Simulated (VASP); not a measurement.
# Ca3GeN (Pm-3m) in VASP: a series of runs, part 2 of 2

VASP 6.6.1. Earlier steps stand in the parts before.

**4. Single point, r2SCAN (24.21 Å³/atom)**

This run uses another cell than the first one, of 24.21 Å³/atom.

The input, POSCAR:

```
Ca3GeN
1.0
    4.9468372452      0.0000000000      0.0000000000
    0.0000000000      4.9468372452      0.0000000000
    0.0000000000      0.0000000000      4.9468372452
Ca Ge N
3 1 1
Direct
    0.0000000000      0.5000000000      0.5000000000
    0.5000000000      0.0000000000      0.5000000000
    0.5000000000      0.5000000000      0.0000000000
    0.0000000000      0.0000000000      0.0000000000
    0.5000000000      0.5000000000      0.5000000000
```

The input, INCAR.step1:

```
SYSTEM = Ca3GeN
PREC = Accurate
ENCUT = 520
ISMEAR = 0
SIGMA = 0.1
LREAL = .FALSE.
LASPH = .TRUE.
NELM = 60
NBANDS = 32
GGA = PE
ALGO = Normal
EDIFF = 1E-4
LWAVE = .TRUE.
LCHARG = .FALSE.
```

The input, INCAR.step2:

```
SYSTEM = Ca3GeN
PREC = Accurate
ENCUT = 520
EDIFF = 1E-6
ISMEAR = 0
SIGMA = 0.1
LREAL = .FALSE.
LASPH = .TRUE.
NELM = 60
ALGO = Normal
ISIF = 2
LWAVE = .FALSE.
LCHARG = .TRUE.
METAGGA = R2SCAN
LMIXTAU = .TRUE.
LELF = .TRUE.
LVHAR = .TRUE.
NBANDS = 32
ISTART = 1
```

The input, KPOINTS:

```
regular mesh
0
G
  8 8 8
  0 0 0
```

Potentials or basis: VASP PAW PBE potentials, release 64 (Ca_sv, Ge_d, N).

The run is started by

```sh
> cat potpaw_PBE.64/Ca_sv/POTCAR potpaw_PBE.64/Ge_d/POTCAR potpaw_PBE.64/N/POTCAR > POTCAR
> cp INCAR.step1 INCAR
> mpirun -np 1 vasp_std > vasp.out
> cp INCAR.step2 INCAR
> mpirun -np 1 vasp_std > vasp.out
```

OUTCAR:

```text
SYSTEM = Ca3GeN
   PREC = Accurate
   ENCUT = 520
   EDIFF = 1E-6
   ISMEAR = 0
   LREAL = .FALSE.
   LASPH = .TRUE.
   NELM = 60
   ISIF = 2
   METAGGA = R2SCAN
   ISTART = 1

 ion  position               nearest neighbor table
   1  0.000  0.500  0.500-   5 2.47   5 2.47
   2  0.500  0.000  0.500-   5 2.47   5 2.47
   3  0.500  0.500  0.000-   5 2.47   5 2.47
   4  0.000  0.000  0.000-
   5  0.500  0.500  0.500-   1 2.47   2 2.47   3 2.47   3 2.47   2 2.47   1 2.47

  LATTYP: Found a simple cubic cell.
 ALAT       =     4.9468372452

  Lattice vectors:

 A1 = (   4.9468372452,   0.0000000000,   0.0000000000)
 A2 = (   0.0000000000,   4.9468372452,   0.0000000000)
 A3 = (   0.0000000000,   0.0000000000,   4.9468372452)

Analysis of symmetry for initial positions (statically):
=====================================================================
 Subroutine PRICEL returns:
 Original cell was already a primitive cell.

[... 173 lines left out ...]

  energy without entropy =      -48.25931577  energy(sigma->0) =      -48.26979861

 E-fermi :   2.5769     XC(G=0):  -9.7187

 val. band max:        2.5522234266   @ k =   0.5000   0.2500   0.0000
 cond. band min:       2.5884186749   @ k =   0.5000   0.1250   0.0000
 fundamental gap:      0.0361952483
 Fermi energy:         2.5769111661

 k-point     1 :       0.0000    0.0000    0.0000
  band No.  band energies     occupation
      1     -39.2634      2.00000
      2     -39.2028      2.00000
      3     -39.2028      2.00000
      4     -21.2415      2.00000
      5     -21.2415      2.00000
      6     -21.2415      2.00000
[... 829 lines left out ...]
     31       6.9257      0.00000
     32       7.5457      0.00000

 [... further k-points ...]

------------------------ aborting loop because EDIFF is reached ----------------------------------------

  FORCE on cell =-STRESS in cart. coord.  units (eV):
  Direction    XX          YY          ZZ          XY          YZ          ZX
  --------------------------------------------------------------------------------------
  -------------------------------------------------------------------------------------
  Total       -3.3692352     -3.3692352     -3.3692352      0.0000000      0.0000000     -0.0000000
  in kB      -44.5922152    -44.5922152    -44.5922152      0.0000000      0.0000000     -0.0000000
  external PRESSURE =     -44.5922152 kB  Pullay stress =       0.0000000 kB

 VOLUME and BASIS-vectors are now :
 -----------------------------------------------------------------------------
  energy-cutoff  :      520.00
  volume of cell :      121.06
      direct lattice vectors                 reciprocal lattice vectors
     4.946837245  0.000000000  0.000000000     0.202149363  0.000000000  0.000000000
     0.000000000  4.946837245  0.000000000     0.000000000  0.202149363  0.000000000
     0.000000000  0.000000000  4.946837245     0.000000000  0.000000000  0.202149363

 POSITION                                       TOTAL-FORCE (eV/Angst)
 -----------------------------------------------------------------------------------
      0.00000      2.47342      2.47342         0.000000      0.000000      0.000000
      2.47342      0.00000      2.47342         0.000000      0.000000      0.000000
      2.47342      2.47342      0.00000         0.000000      0.000000      0.000000
      0.00000      0.00000      0.00000         0.000000      0.000000      0.000000
      2.47342      2.47342      2.47342         0.000000      0.000000      0.000000
 -----------------------------------------------------------------------------------
    total drift:                               -0.000000      0.000000     -0.000000

  FREE ENERGIE OF THE ION-ELECTRON SYSTEM (eV)
  ---------------------------------------------------
  free  energy   TOTEN  =       -48.2802814477 eV

  energy  without entropy=      -48.2593157717  energy(sigma->0) =      -48.26979861
```

OUTCAR.step1:

```text
SYSTEM = Ca3GeN
   PREC = Accurate
   ENCUT = 520
   ISMEAR = 0
   LREAL = .FALSE.
   LASPH = .TRUE.
[... 1073 lines left out ...]
      2.47342      2.47342      0.00000         0.000000      0.000000      0.000000
      0.00000      0.00000      0.00000         0.000000      0.000000      0.000000
      2.47342      2.47342      2.47342         0.000000      0.000000      0.000000
 -----------------------------------------------------------------------------------
    total drift:                               -0.000000      0.000000     -0.000000

  FREE ENERGIE OF THE ION-ELECTRON SYSTEM (eV)
  ---------------------------------------------------
  free  energy   TOTEN  =       -22.2240751613 eV

  energy  without entropy=      -22.2014424002  energy(sigma->0) =      -22.21275878
```

OSZICAR.step1:

```text
N       E                     dE             d eps       ncg     rms          rms(c)
DAV:   1     0.524522286112E+03    0.52452E+03   -0.23697E+04  2600   0.225E+03
DAV:   2     0.459281290761E+02   -0.47859E+03   -0.46324E+03  2264   0.701E+02
DAV:   3    -0.219117890652E+02   -0.67840E+02   -0.66771E+02  3424   0.165E+02
DAV:   4    -0.264205393540E+02   -0.45088E+01   -0.44732E+01  3080   0.471E+01
DAV:   5    -0.267120164445E+02   -0.29148E+00   -0.29131E+00  4008   0.934E+00    0.117E+01
DAV:   6    -0.226443593777E+02    0.40677E+01   -0.29784E+01  2680   0.158E+01    0.657E+00
DAV:   7    -0.223363821818E+02    0.30798E+00   -0.36064E+00  2704   0.643E+00    0.293E+00
DAV:   8    -0.222262210591E+02    0.11016E+00   -0.72562E-01  2816   0.443E+00    0.657E-01
DAV:   9    -0.222265362243E+02   -0.31517E-03   -0.84081E-02  3072   0.128E+00    0.473E-01
DAV:  10    -0.222266166936E+02   -0.80469E-04   -0.51860E-02  2976   0.948E-01    0.195E-01
DAV:  11    -0.222239234624E+02    0.26932E-02   -0.98964E-03  2952   0.547E-01    0.671E-02
DAV:  12    -0.222241340665E+02   -0.21060E-03   -0.21716E-03  2544   0.211E-01    0.467E-02
DAV:  13    -0.222240751613E+02    0.58905E-04   -0.38118E-04  2208   0.124E-01
   1 F= -.22224075E+02 E0= -.22212759E+02  d E =-.226328E-01
```

It took 3.8 min on 1 thread of Intel Xeon 6975P-C (Granite Rapids), shared host; peak memory 0.33 GiB.

Results:

| Property | Result |
| --- | --- |
| Free energy | -48.2803 eV |
| Pressure | -4.5 GPa |
| Band gap on the k mesh | zero (an odd number of electrons rules out a gap without spin polarisation) |

Caveat: the cell stands under tension; the PAW data sets were made with another functional, which shifts forces and pressure a little.

**5. Overview**

```csv
cell,gap on the mesh (eV),pressure (GPa)
"a = 4.840 Å, 5 atoms",none,-1.3
"a = 4.886 Å, 5 atoms",none,-2.8
"a = 4.947 Å, 5 atoms",none,-4.5
```

Alike in all rows: task single point; level r2SCAN; potentials or basis VASP PAW PBE potentials, release 64 (Ca_sv, Ge_d, N); no spin polarisation; k mesh 8 × 8 × 8; cutoff (eV) 520; smearing gaussian 0.1 eV.

Caveats: the PAW data sets were made with another functional, which shifts forces and pressure a little; the cell stands under tension (at least some runs).

Total energies depend on the potentials used, so only differences within one code and one set of settings carry meaning.
